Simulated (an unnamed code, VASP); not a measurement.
# InSe: VASP beside the unnamed code

One calculation is typed for both programs; each brings its own data sets. How far apart do they land? The cell is taken from a series of runs on this material, whose earlier steps may have relaxed, scaled, displaced or heated it; both programs get it as it stands.

Main program and level: unnamed code; plane waves, with VASP 6.6.1 beside it; PBE, spin-orbit coupling.

## (1) Starting point

The cell holds 8 atoms: 4 Se and 4 In. Its edges and angles: a = 4.033 Å, b = 4.033 Å, c = 50.600 Å, α = 90.0°, β = 90.0°, γ = 120.0°. It derives from InSe. Vacuum lies along c.

Structure file:

```cif
data_structure
_symmetry_space_group_name_H-M 'P 1'
_symmetry_Int_Tables_number 1
_cell_length_a 4.0333
_cell_length_b 4.0333
_cell_length_c 50.6000
_cell_angle_alpha 90.000
_cell_angle_beta 90.000
_cell_angle_gamma 120.000
_cell_volume 712.84
loop_
_atom_site_label
_atom_site_type_symbol
_atom_site_fract_x
_atom_site_fract_y
_atom_site_fract_z
_atom_site_occupancy
Se1 Se 0.33333 0.66667 0.36468 1
Se2 Se 0.33333 0.66667 0.47086 1
Se3 Se 0.66667 0.33333 0.52918 1
Se4 Se 0.66667 0.33333 0.63532 1
In5 In 0.66667 0.33333 0.39019 1
In6 In 0.66667 0.33333 0.44542 1
In7 In 0.00000 0.00000 0.55458 1
In8 In 0.00000 0.00000 0.60981 1
```

## (2) VASP: single point, PBE, spin-orbit coupling

With cell and atoms fixed, the geometry can't cause a difference; cores, projectors, grids and the points listed under the comparison can.

Lines of VASP's logs that name or quote its potential files are left out.

INCAR reads:

```
SYSTEM = InSe
PREC = Accurate
ENCUT = 400
EDIFF = 1E-06
NELM = 200
ISMEAR = -1
SIGMA = 0.02
LREAL = .FALSE.
ALGO = Normal
GGA = PE
LNONCOLLINEAR = .TRUE.
MAGMOM = 0 0 0 0 0 0 0 0 0 0 0 0 0 0 0 0 0 0 0 0 0 0 0 0
NBANDS = 94
GGA_COMPAT = .FALSE.
LASPH = .TRUE.
LSORBIT = .TRUE.
LORBIT = 11
LWAVE = .FALSE.
LCHARG = .FALSE.
ISIF = 2
LDIPOL = .TRUE.
IDIPOL = 3
DIPOL = 0.5 0.5 0.5
LVHAR = .TRUE.
EFERMI = MIDGAP
NELMDL = -8
KPAR = 2
```

POSCAR reads:

```
InSe
1.0
    4.0332661517      0.0000000000      0.0000000000
   -2.0166330758      3.4929109476      0.0000000000
    0.0000000000      0.0000000000     50.6000000000
Se In
4 4
Direct
    0.3333333333      0.6666666667      0.3646777383
    0.3333333333      0.6666666667      0.4708554273
    0.6666666666      0.3333333334      0.5291778991
    0.6666666666      0.3333333334      0.6353222617
    0.6666666666      0.3333333334      0.3901887342
    0.6666666666      0.3333333334      0.4454208876
    1.0000000000      0.0000000000      0.5545785117
    1.0000000000      0.0000000000      0.6098095269
```

KPOINTS reads:

```
Automatic mesh
0
Gamma
6 6 1
0 0 0
```

The projector-augmented-wave data sets are Se and In_d (PBE family, release 64).

Command:

```
$ mpirun -np 2 vasp_ncl
```

Numbers of over 12 decimals in the logs are rounded to 6 here.

Log:

```text
[banner, memory and clock lines left out]
running    2 mpi-ranks, on    1 nodes
 distrk:  each k-point on    1 cores,    2 groups
 distr:  one band on    1 cores,    1 groups

 POSCAR found type information on POSCAR SeIn
 POSCAR found :  2 types and       8 ions
 LDA part: xc-table for (Slater+PW92), standard interpolation
|                                                                             |
|           W    W    AA    RRRRR   N    N  II  N    N   GGGG   !!!           |
|           W    W   A  A   R    R  NN   N  II  NN   N  G    G  !!!           |
|           W    W  A    A  R    R  N N  N  II  N N  N  G       !!!           |
|           W WW W  AAAAAA  RRRRR   N  N N  II  N  N N  G  GGG   !            |
|           WW  WW  A    A  R   R   N   NN  II  N   NN  G    G                |
|           W    W  A    A  R    R  N    N  II  N    N   GGGG   !!!           |
|                                                                             |
|     One of the lattice vectors is very long (>50 A), but AMIN is rather     |
|     large. This can spoil convergence since charge sloshing might occur     |
|     along the long lattice vector. If problems with convergence are         |
|     observed, try to decrease AMIN to a smaller value (e.g. 0.01).          |
|     Note: This warning only applies if the self-consistency cycle is        |
|     used.                                                                   |
|                                                                             |

 POSCAR, INCAR and KPOINTS ok, starting setup
 FFT: planning ... GRIDC
 FFT: planning ... GRID_SOFT
 FFT: planning ... GRID
 WAVECAR not read
 entering main loop
       N       E                     dE             d eps       ncg     rms          rms(c)
DAV:   1     0.624125746990E+03    0.62413E+03   -0.27063E+04  2328   0.109E+03
DAV:   2     0.485520766349E+02   -0.57557E+03   -0.56436E+03  2260   0.308E+02
DAV:   3    -0.262303137156E+02   -0.74782E+02   -0.73962E+02  2368   0.149E+02
DAV:   4    -0.293772064113E+02   -0.31469E+01   -0.31347E+01  2184   0.334E+01
DAV:   5    -0.294942335621E+02   -0.11703E+00   -0.11695E+00  2394   0.624E+00
DAV:   6    -0.295003823230E+02   -0.61488E-02   -0.61485E-02  2992   0.128E+00
DAV:   7    -0.295005389837E+02   -0.15666E-03   -0.15666E-03  2946   0.198E-01
DAV:   8    -0.295005463008E+02   -0.73171E-05   -0.73169E-05  2840   0.406E-02    0.907E+00
DAV:   9    -0.285932127537E+02    0.90733E+00   -0.15613E+00  2554   0.180E+01    0.586E+00
DAV:  10    -0.285835560055E+02    0.96567E-02   -0.11304E+00  2694   0.615E+00    0.173E+00
DAV:  11    -0.285758802483E+02    0.76758E-02   -0.96404E-02  2594   0.312E+00    0.109E+00
DAV:  12    -0.285744541631E+02    0.14261E-02   -0.24818E-02  2512   0.107E+00    0.618E-01
DAV:  13    -0.285755838133E+02   -0.11297E-02   -0.58487E-03  2372   0.572E-01    0.166E-01
DAV:  14    -0.285756946113E+02   -0.11080E-03   -0.54343E-04  2722   0.230E-01    0.873E-02
[...]
DAV:  22    -0.285761408815E+02   -0.43843E-04   -0.22621E-06  1548   0.582E-03    0.104E-03
DAV:  23    -0.285761535939E+02   -0.12712E-04   -0.45311E-07  1456   0.692E-03    0.825E-04
DAV:  24    -0.285761621284E+02   -0.85345E-05   -0.17199E-07  1364   0.248E-03    0.538E-04
DAV:  25    -0.285761668256E+02   -0.46972E-05   -0.85857E-08  1352   0.194E-03    0.464E-04
DAV:  26    -0.285761689421E+02   -0.21165E-05   -0.16373E-08  1208   0.207E-03    0.346E-04
DAV:  27    -0.285761731179E+02   -0.41758E-05   -0.37634E-08  1282   0.950E-04    0.162E-04
DAV:  28    -0.285761750318E+02   -0.19138E-05   -0.18263E-08  1288   0.972E-04    0.128E-04
DAV:  29    -0.285761758746E+02   -0.84289E-06   -0.41282E-09  1184   0.626E-04
   1 F= -.28576176E+02 E0= -.28576176E+02  d E =-.720711E-12  mag=     0.0000     0.0000     0.0000
```

Parts of OUTCAR (step 2):

```text
ion  position               nearest neighbor table
   1  0.333  0.667  0.365-   5 2.66   5 2.66   5 2.66
   2  0.333  0.667  0.471-   6 2.66   6 2.66   6 2.66
   3  0.667  0.333  0.529-   7 2.66   7 2.66   7 2.66
   4  0.667  0.333  0.635-   8 2.66   8 2.66   8 2.66
   5  0.667  0.333  0.390-   1 2.66   1 2.66   1 2.66   6 2.79
   6  0.667  0.333  0.445-   2 2.66   2 2.66   2 2.66   5 2.79
   7  0.000  0.000  0.555-   3 2.66   3 2.66   3 2.66   8 2.79
   8  0.000  0.000  0.610-   4 2.66   4 2.66   4 2.66   7 2.79

  LATTYP: Found a hexagonal cell.
 ALAT       =     4.0332661517
 C/A-ratio  =    12.5456635136

 Subroutine GETGRP returns: Found  6 space group operations
 (whereof  6 operations were pure point group operations)

The static configuration has the point symmetry C_3v.

 Found     10 irreducible k-points:

   k-points           NKPTS =     10   k-points in BZ     NKDIM =     10   number of bands    NBANDS=     94

   dimension x,y,z NGX =    28 NGY =   28 NGZ =  336
   dimension x,y,z NGXF=    56 NGYF=   56 NGZF=  672

   ENCUT  =  400.0 eV  29.40 Ry    5.42 a.u.   6.58  6.58 82.52*2*pi/ulx,y,z

   NELECT =      76.0000    total number of electrons

 k-points in reciprocal lattice and weights: Automatic mesh
   0.00000000  0.00000000  0.00000000       0.028
   0.16666667  0.00000000  0.00000000       0.083
  -0.16666667  0.00000000  0.00000000       0.083
   0.33333333  0.00000000  0.00000000       0.083
  -0.33333333  0.00000000  0.00000000       0.083
   0.50000000  0.00000000  0.00000000       0.083
   0.16666667  0.16666667  0.00000000       0.167
   0.33333333  0.16666667  0.00000000       0.167
  -0.33333333 -0.16666667  0.00000000       0.167
   0.33333333  0.33333333  0.00000000       0.056

 dipolmoment           0.000000      0.000000      0.000263 electrons x Angstroem

 average (electrostatic) potential at core
       1 -60.2798       2 -60.3327       3 -60.3320       4 -60.2752       5-103.4176
       6-103.4337       7-103.4283       8-103.4113

 E-fermi :  -2.0635

 k-point     1 :       0.0000    0.0000    0.0000
  band No.  band energies     occupation
    ...
     72      -3.2084      1.00000
     73      -3.1558      1.00000
     74      -3.1558      1.00000
     75      -2.5897      1.00000
     76      -2.5897      1.00000
     77      -1.5372      0.00000
     78      -1.5372      0.00000
     79      -0.8249      0.00000
     80      -0.8249      0.00000
     81      -0.1241      0.00000
    ...

 k-point     2 :       0.1667    0.0000    0.0000
  band No.  band energies     occupation
    ...
     72      -3.5541      1.00000
     73      -3.0550      1.00000
     74      -3.0532      1.00000
     75      -2.5992      1.00000
     76      -2.5939      1.00000
     77      -0.5025      0.00000
     78      -0.5020      0.00000
     79      -0.2636      0.00000
     80      -0.2591      0.00000
     81       0.5177      0.00000
    ...

 k-point     3 :      -0.1667    0.0000    0.0000
  band No.  band energies     occupation
    ...
     72      -3.5541      1.00000
     73      -3.0550      1.00000
     74      -3.0532      1.00000
     75      -2.5992      1.00000
     76      -2.5939      1.00000
     77      -0.5025      0.00000
     78      -0.5020      0.00000
     79      -0.2636      0.00000
     80      -0.2591      0.00000
     81       0.5177      0.00000
    ...

  Total        2.2185949      2.2185949      1.8367968      0.0000000      0.0000000      0.0000000
  in kB        4.9864755      4.9864755      4.1283526      0.0000000      0.0000000      0.0000000
  external PRESSURE =       4.7004345 kB  Pullay stress =       0.0000000 kB

  energy-cutoff  :      400.00
  volume of cell :      712.84
      direct lattice vectors                 reciprocal lattice vectors
     4.033266152  0.000000000  0.000000000     0.247938014  0.143147079  0.000000000
    -2.016633076  3.492910948  0.000000000     0.000000000  0.286294158  0.000000000
     0.000000000  0.000000000 50.600000000     0.000000000  0.000000000  0.019762846

 POSITION                                       TOTAL-FORCE (eV/Angst)
 -----------------------------------------------------------------------------------
     -0.00000      2.32861     18.45269         0.000000     -0.000000     -0.090885
     -0.00000      2.32861     23.82528        -0.000000      0.000000     -0.008773
      2.01663      1.16430     26.77640         0.000000     -0.000000      0.004927
      2.01663      1.16430     32.14731         0.000000     -0.000000      0.090591
      2.01663      1.16430     19.74355        -0.000000     -0.000000     -0.049218
      2.01663      1.16430     22.53830        -0.000000      0.000000     -0.024589
      0.00000      0.00000     28.06167         0.000000      0.000000      0.028486
      0.00000      0.00000     30.85636         0.000000     -0.000000      0.049462
 -----------------------------------------------------------------------------------
    total drift:                                0.000000     -0.000000      0.001456

  FREE ENERGIE OF THE ION-ELECTRON SYSTEM (eV)
  ---------------------------------------------------
  free  energy   TOTEN  =       -28.5761758746 eV

  energy  without entropy=      -28.5761758746  energy(sigma->0) =      -28.57617587

 vacuum level on the upper side and lower side of the slab         3.061         3.057

 Spin-Orbit-Coupling matrix elements
 Ion:    1  E_soc:     -0.0414711
 Ion:    2  E_soc:     -0.0414795
 Ion:    3  E_soc:     -0.0415051
 Ion:    4  E_soc:     -0.0415071
 Ion:    5  E_soc:     -0.0701288
 Ion:    6  E_soc:     -0.0702579
 Ion:    7  E_soc:     -0.0703178
 Ion:    8  E_soc:     -0.0701363

 total charge
# of ion       s       p       d       tot
------------------------------------------
    1        1.471   2.333   0.021   3.825
    2        1.474   2.330   0.022   3.827
    3        1.474   2.331   0.023   3.828
    4        1.471   2.333   0.021   3.825
    5        0.858   0.655   9.882  11.395
    6        0.859   0.657   9.882  11.398
    7        0.860   0.659   9.882  11.400
    8        0.858   0.655   9.882  11.395
--------------------------------------------------
tot          9.325  11.953  39.615  60.892

 magnetization (x)
# of ion       s       p       d       tot
------------------------------------------
    1        0.000   0.000  -0.000   0.000
    2        0.000   0.000   0.000   0.000
    3        0.000   0.000  -0.000  -0.000
    4        0.000   0.000   0.000   0.000
    5        0.000   0.000   0.000   0.000
    6        0.000   0.000   0.000   0.000
    7       -0.000   0.000   0.000  -0.000
    8        0.000  -0.000   0.000  -0.000
--------------------------------------------------
tot          0.000   0.000  -0.000   0.000

 magnetization (y)
# of ion       s       p       d       tot
------------------------------------------
    1        0.000   0.000   0.000   0.000
    2        0.000   0.000   0.000   0.000
    3        0.000   0.000   0.000   0.000
    4        0.000   0.000   0.000   0.000
    5        0.000   0.000   0.000   0.000
    6        0.000   0.000   0.000   0.000
    7        0.000   0.000   0.000   0.000
    8        0.000   0.000   0.000   0.000
--------------------------------------------------
tot          0.000   0.000   0.000   0.000

 magnetization (z)
# of ion       s       p       d       tot
------------------------------------------
    1        0.000   0.000   0.000   0.000
    2        0.000   0.000  -0.000   0.000
    3        0.000  -0.000  -0.000  -0.000
    4        0.000   0.000   0.000   0.000
    5        0.000   0.000   0.000   0.000
    6        0.000  -0.000   0.000   0.000
    7        0.000   0.000   0.000   0.000
    8        0.000   0.000  -0.000   0.000
--------------------------------------------------
tot          0.000   0.000  -0.000   0.000

[... 3 further parts left out ...]
```

(Continued in part 2 of 2.)

[Lines on the potential files, build, host, timing and source positions are cut from VASP's logs without a mark.]

[Logs are printed without paths, hosts, clocks, repeated set-up lines and the standing remarks that a program may print on its own settings, such as how far it seeks lower states.]

[Hosts, paths, dates, database ids (printed as entryN), source tags and the programs' standing remarks are cut or masked in the printed files.]

[VASP runs that did not converge can be left out without a line of their own.]
